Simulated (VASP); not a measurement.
# Te3As2 (C2/m) in VASP: single point with PBEsol

Aim: the single point of Te3As2 with PBEsol.

Everything below comes from runs of VASP 6.6.1. Logs are shortened: lines on timing, memory, paths and dates and some standing lists are left out, and cuts for length are marked.

### Step 1. The cell of the first run

Symmetry: C2/m, No. 12, monoclinic system. The conventional cell has a = 14.142 Å, b = 4.025 Å, c = 9.742 Å, α = 90.00°, β = 96.13°, γ = 90.00°. Within 3.7 Å of Te (site symmetry m) lie 3 As at 2.76 to 2.92 Å and 3 Te at 3.60 to 3.66 Å. Within 3.7 Å of Te (site symmetry m) lie 5 As at 2.67 to 3.13 Å and 1 Te at 3.60 Å. Te (site symmetry m) has 3 As at 2.78 to 2.81 Å and 3 Te at 3.64 to 3.66 Å within 3.7 Å. Within 4.1 Å of As (site symmetry m) lie 6 Te at 2.78 to 2.94 Å and 6 As at 3.80 to 4.03 Å. Within 3.6 Å of As (site symmetry m) lie 5 Te at 2.67 to 3.13 Å and 1 As at 3.52 Å.

### Step 2. Single point, PBEsol

Input file INCAR:

```
ALGO = Normal ; EDIFF = 1E-6
ENCUT = 520 ; GGA = PS
ISIF = 2 ; ISMEAR = 0
KPAR = 4 ; LASPH = T
LCHARG = F ; LREAL = F
LWAVE = F ; NBANDS = 39
NELM = 60 ; PREC = Accurate
SIGMA = 0.02
```

Input file KPOINTS:

```
k-points
0
Gamma
  10 10 4
```

Input file POSCAR:

```
Te3As2
1.0
    7.0709214684     -2.0127169757     -0.0630636102
    7.0709214684      2.0127169757     -0.0630636102
   -0.9545620648      0.0000000000      9.6951206469
Te As
6 4
Direct
    0.0293794682      0.0293794682      0.2855147242
    0.9706205318      0.9706205318      0.7144852758
    0.7816527352      0.7816527352      0.3407135877
    0.2183472648      0.2183472648      0.6592864123
    0.3766068291      0.3766068291      0.0381014691
    0.6233931709      0.6233931709      0.9618985309
    0.2004827543      0.2004827543      0.1415145038
    0.7995172457      0.7995172457      0.8584854962
    0.6154447386      0.6154447386      0.4478170288
    0.3845552614      0.3845552614      0.5521829712
```

Potentials or basis: VASP PAW PBE potentials, release 64 (Te, As).

Run with:

```console
$ cat potpaw_PBE.64/Te/POTCAR potpaw_PBE.64/As/POTCAR > POTCAR
$ mpirun -np 4 vasp_std > vasp.out
```

OUTCAR:

```text
EDIFF = 1E-6
   ENCUT = 520
   GGA = PS
   ISIF = 2
   ISMEAR = 0
   LASPH = T
   LREAL = F
   NELM = 60
   PREC = Accurate

 ion  position               nearest neighbor table
   1  0.029  0.029  0.286-   9 2.76   9 2.76   7 2.92   3 3.60   5 3.66   5 3.66
   2  0.971  0.971  0.714-  10 2.76  10 2.76   8 2.92   4 3.60   6 3.66   6 3.66
   3  0.782  0.782  0.341-   9 2.67   7 2.94   7 2.94  10 3.13  10 3.13   1 3.60
   4  0.218  0.218  0.659-  10 2.67   8 2.94   8 2.94   9 3.13   9 3.13   2 3.60
   5  0.377  0.377  0.038-   7 2.78   8 2.81   8 2.81   6 3.64   1 3.66   1 3.66
   6  0.623  0.623  0.962-   8 2.78   7 2.81   7 2.81   5 3.64   2 3.66   2 3.66
   7  0.200  0.200  0.142-   5 2.78   6 2.81   6 2.81   1 2.92   3 2.94   3 2.94
   8  0.800  0.800  0.858-   6 2.78   5 2.81   5 2.81   2 2.92   4 2.94   4 2.94
   9  0.615  0.615  0.448-   3 2.67   1 2.76   1 2.76   4 3.13   4 3.13
  10  0.385  0.385  0.552-   4 2.67   2 2.76   2 2.76   3 3.13   3 3.13

  LATTYP: Found a base centered monoclinic cell.
 ALAT       =    14.1424053727
 B/A-ratio  =     0.2846357352
 C/A-ratio  =     0.6888502474
 COS(beta)  =    -0.1068557634

  Lattice vectors:

 A1 = (   7.0709214684,  -2.0127169757,  -0.0630636102)
 A2 = (   7.0709214684,   2.0127169757,  -0.0630636102)
 A3 = (  -0.9545620648,   0.0000000000,   9.6951206469)

Analysis of symmetry for initial positions (statically):
=====================================================================
 Subroutine PRICEL returns:
 Original cell was already a primitive cell.

 Routine SETGRP: Setting up the symmetry group for a
 base centered monoclinic supercell.

 Subroutine GETGRP returns: Found  4 space group operations
 (whereof  4 operations were pure point group operations)
 out of a pool of  4 trial point group operations.

The static configuration has the point symmetry C_2h.

Analysis of symmetry for dynamics (positions and initial velocities):
=====================================================================
 Subroutine PRICEL returns:
 Original cell was already a primitive cell.

 Routine SETGRP: Setting up the symmetry group for a
 base centered monoclinic supercell.

 Subroutine GETGRP returns: Found  4 space group operations
 (whereof  4 operations were pure point group operations)
 out of a pool of  4 trial point group operations.

The dynamic configuration has the point symmetry C_2h.

 Subroutine INISYM returns: Found  4 space group operations
 (whereof  4 operations are pure point group operations),
 and found     1 'primitive' translations

----------------------------------------------------------------------------------------

                                     Primitive cell

  volume of cell :     275.7150

  direct lattice vectors                    reciprocal lattice vectors
     7.070921468 -2.012716976 -0.063063610     0.070774290 -0.248420422  0.006968294
     7.070921468  2.012716976 -0.063063610     0.070774290  0.248420422  0.006968294
    -0.954562065  0.000000000  9.695120647     0.000920728  0.000000000  0.103235321

  length of vectors
     7.352070256  7.352070256  9.741999440     0.258399426  0.258399426  0.103239427

  position of ions in fractional coordinates (direct lattice)
     0.029379468  0.029379468  0.285514724
     0.970620532  0.970620532  0.714485276
     0.781652735  0.781652735  0.340713588
     0.218347265  0.218347265  0.659286412
     0.376606829  0.376606829  0.038101469
     0.623393171  0.623393171  0.961898531
     0.200482754  0.200482754  0.141514504
     0.799517246  0.799517246  0.858485496
     0.615444739  0.615444739  0.447817029
     0.384555261  0.384555261  0.552182971

  ion indices of the primitive-cell ions
   primitive index   ion index
                 1           1
                 2           2
                 3           3
                 4           4
                 5           5
                 6           6
                 7           7
                 8           8
                 9           9
                10          10

----------------------------------------------------------------------------------------

 KPOINTS: k-points

Automatic generation of k-mesh.
 Grid dimensions read from file:
 generate k-points for:   10   10    4

 Generating k-lattice:

  Cartesian coordinates                     Fractional coordinates (reciprocal lattice)
     0.007077429 -0.024842042  0.000696829     0.100000000  0.000000000 -0.000000000
     0.007077429  0.024842042  0.000696829     0.000000000  0.100000000 -0.000000000
     0.000230182  0.000000000  0.025808830     0.000000000  0.000000000  0.250000000

  Length of vectors
     0.025839943  0.025839943  0.025809857

  Shift w.r.t. Gamma in fractional coordinates (k-lattice)
     0.000000000  0.000000000  0.000000000

 Subroutine IBZKPT returns following result:
 ===========================================

 Found    117 irreducible k-points:

 Following reciprocal coordinates:
            Coordinates               Weight
  0.000000  0.000000  0.000000      1.000000
  0.100000 -0.000000  0.000000      4.000000
  0.200000 -0.000000  0.000000      4.000000
  0.300000  0.000000  0.000000      4.000000
  0.400000 -0.000000  0.000000      4.000000
  0.500000 -0.000000  0.000000      2.000000
[... 16 lines left out ...]
  0.300000  0.300000  0.000000      2.000000
  0.400000  0.300000  0.000000      4.000000
 [... further k-points ...]
   k-points           NKPTS =    117   k-points in BZ     NKDIM =    117   number of bands    NBANDS=     39
   number of dos      NEDOS =    301   number of ions     NIONS =     10
   total plane-waves  NPLWV = 225792
   dimension x,y,z NGX =    56 NGY =   56 NGZ =   72
   dimension x,y,z NGXF=   112 NGYF=  112 NGZF=  144
   ions per type =               6   4
   NGX,Y,Z   is equivalent  to a cutoff of  12.66, 12.66, 12.29 a.u.
   NGXF,Y,Z  is equivalent  to a cutoff of  25.33, 25.33, 24.57 a.u.
 SYSTEM =  unknown system
   PREC   = accura    normal or accurate (medium, high low for compatibility)
   ISTART =      0    job   : 0-new  1-cont  2-samecut
   ICHARG =      2    charge: 1-file 2-atom 10-const
   ISPIN  =      1    spin polarized calculation?
   LNONCOLLINEAR =      F non collinear calculations
   LSORBIT =      F    spin-orbit coupling
   LASPH  =      T    aspherical Exc in radial PAW
   ENCUT  =  520.0 eV  38.22 Ry    6.18 a.u.  13.67 13.67 18.11*2*pi/ulx,y,z
   NELM   =     60;   NELMIN=  2; NELMDL= -5     # of ELM steps
   EDIFF  = 0.1E-05   stopping-criterion for ELM
   LREAL  =      F    real-space projection
   EDIFFG = 0.1E-04   stopping-criterion for IOM
   NSW    =      0    number of steps for IOM
   IBRION =     -1    ionic relax: 0-MD 1-quasi-New 2-CG
   NFREE  =      0    steps in history (QN), initial steepest desc. (CG)
   ISIF   =      2    stress and relaxation
   ISYM   =      2    0-nonsym 1-usesym 2-fastsym
   POTIM  = 0.5000    time-step for ionic-motion
   TEBEG  =    0.0;   TEEND  =   0.0 temperature during run
   PSTRESS=    0.0 pullay stress
   NELECT =      56.0000    total number of electrons
   NUPDOWN=      -1.0000    fix difference up-down
   EMIN   =  10.00;   EMAX   =-10.00  energy-range for DOS
   EFERMI =   0.00;   METHOD = LEGACY
   ISMEAR =     0;   SIGMA  =   0.02  broadening in eV -4-tet -1-fermi 0-gaus
   EFERMI_NEDOS =   21; number of points for ismear=-14 and -15
   IALGO  =     38    algorithm
   IMIX   =      4    mixing-type and parameters
     AMIX     =   0.40;   BMIX     =  1.00
     AMIX_MAG =   1.60;   BMIX_MAG =  1.00
  volume/ion in A,a.u.               =      27.57       186.06
  Fermi-wavevector in a.u.,A,eV,Ry     =   0.962315  1.818512 12.599684  0.926051
  Thomas-Fermi vector in A             =   2.091764
   LORBIT       =      0    0 simple, 1 ext, 2 COOP (PROOUT), +10 PAW based schemes
   GGA     = PS    functional components
   LHFCALC =     F    Hartree Fock is set to
   AEXX    =    0.0000 exact exchange contribution
   IVDW    =     0    specifies the selected vdW correction
   LEPSILON=     F    determine dielectric tensor
   LRPA    =     F    only Hartree local field effects (RPA)
 non-spin polarized calculation
 Gauss-broadening in eV      SIGMA  =   0.02
  energy-cutoff  :      520.00
  volume of cell :      275.72
 maximum number of plane-waves:      7460
   NGX = 27   NGY = 27   NGZ = 37

 number of electron      55.9999998 magnetization

 Free energy of the ion-electron system (eV)
  ---------------------------------------------------
  ext. energy  EPLUGINS =         0.00000000
  ---------------------------------------------------
  free energy    TOTEN  =       -41.74734318 eV

  energy without entropy =      -41.74734318  energy(sigma->0) =      -41.74734318

 E-fermi :   6.0352     XC(G=0):  -9.7421

 val. band max:        5.9228701527   @ k =   0.1000   0.1000   0.2500
 cond. band min:       6.1710101715   @ k =   0.5000   0.5000   0.0000
 fundamental gap:      0.2481400188
 Fermi energy:         6.0352437876

 k-point     1 :       0.0000    0.0000    0.0000
  band No.  band energies     occupation
      1      -8.1851      2.00000
      2      -7.0568      2.00000
      3      -7.0205      2.00000
      4      -5.8241      2.00000
      5      -5.3955      2.00000
      6      -5.3032      2.00000
[... 31 lines left out ...]
     38       8.5184      0.00000
     39       8.8995      0.00000

 k-point     2 :       0.1000   -0.0000    0.0000
  band No.  band energies     occupation
      1      -8.1014      2.00000
      2      -6.9893      2.00000
      3      -6.9495      2.00000
      4      -5.7524      2.00000
      5      -5.4023      2.00000
      6      -5.1977      2.00000
[... 913 lines left out ...]
     38       8.9594      0.00000
     39       9.3368      0.00000

 k-point    24 :       0.4000    0.3000    0.0000
  band No.  band energies     occupation
      1      -7.9349      2.00000
      2      -7.1079      2.00000
      3      -6.8644      2.00000
      4      -6.0125      2.00000
      5      -5.6702      2.00000
      6      -5.2902      2.00000
[... 31 lines left out ...]
     38       9.2144      0.00000
     39       9.5713      0.00000

 [... further k-points ...]

------------------------ aborting loop because EDIFF is reached ----------------------------------------

  FORCE on cell =-STRESS in cart. coord.  units (eV):
  Direction    XX          YY          ZZ          XY          YZ          ZX
  --------------------------------------------------------------------------------------
  -------------------------------------------------------------------------------------
  Total        0.3432041      0.2383777      0.2020787      0.0000000      0.0000000      0.0259045
  in kB        1.9943560      1.3852105      1.1742777      0.0000000      0.0000000      0.1505310
  external PRESSURE =       1.5179481 kB  Pullay stress =       0.0000000 kB

 VOLUME and BASIS-vectors are now :
 -----------------------------------------------------------------------------
  energy-cutoff  :      520.00
  volume of cell :      275.72
      direct lattice vectors                 reciprocal lattice vectors
     7.070921468 -2.012716976 -0.063063610     0.070774290 -0.248420422  0.006968294
     7.070921468  2.012716976 -0.063063610     0.070774290  0.248420422  0.006968294
    -0.954562065  0.000000000  9.695120647     0.000920728  0.000000000  0.103235321

 POSITION                                       TOTAL-FORCE (eV/Angst)
 -----------------------------------------------------------------------------------
      0.14294      0.00000      2.76439        -0.027060      0.000000     -0.021762
     13.04434      0.00000      6.80460         0.027060      0.000000      0.021762
     10.72878      0.00000      3.20467         0.035473      0.000000     -0.004551
      2.45850      0.00000      6.36432        -0.035473      0.000000      0.004551
      5.28954      0.00000      0.32190         0.029910      0.000000      0.016306
      7.89774      0.00000      9.24710        -0.029910      0.000000     -0.016306
      2.70011      0.00000      1.34671        -0.002074      0.000000      0.011301
     10.48717      0.00000      8.22228         0.002074      0.000000     -0.011301
      8.27605      0.00000      4.26402        -0.014774      0.000000      0.032425
      4.91123      0.00000      5.30498         0.014774      0.000000     -0.032425
 -----------------------------------------------------------------------------------
    total drift:                               -0.000000      0.000000      0.000000

  FREE ENERGIE OF THE ION-ELECTRON SYSTEM (eV)
  ---------------------------------------------------
  free  energy   TOTEN  =       -41.7473431756 eV

  energy  without entropy=      -41.7473431756  energy(sigma->0) =      -41.74734318
```

It took 6.5 min on 4 MPI ranks of AMD EPYC 7R13 (Zen 3), shared host; peak memory 1.2 GiB.

What came out:

```yaml
Free_energy: -41.7473 eV
Pressure: 0.2 GPa
Largest_force: 0.036 eV/Å
Band_gap_on_the_k_mesh: 0.25 eV (least direct gap 0.50 eV)
```

Forces on the atoms (eV/Å):
```
Te  -0.027  0.000 -0.022
Te   0.027  0.000  0.022
Te   0.035  0.000 -0.005
Te  -0.035  0.000  0.005
Te   0.030  0.000  0.016
Te  -0.030  0.000 -0.016
As  -0.002  0.000  0.011
As   0.002  0.000 -0.011
As  -0.015  0.000  0.032
As   0.015  0.000 -0.032
```

Caveat: semilocal functionals underestimate gaps, and a narrow one can read as zero; the PAW data sets were made with another functional, which shifts forces and pressure a little; spin-orbit coupling is left out, which moves the levels of the heavy elements.
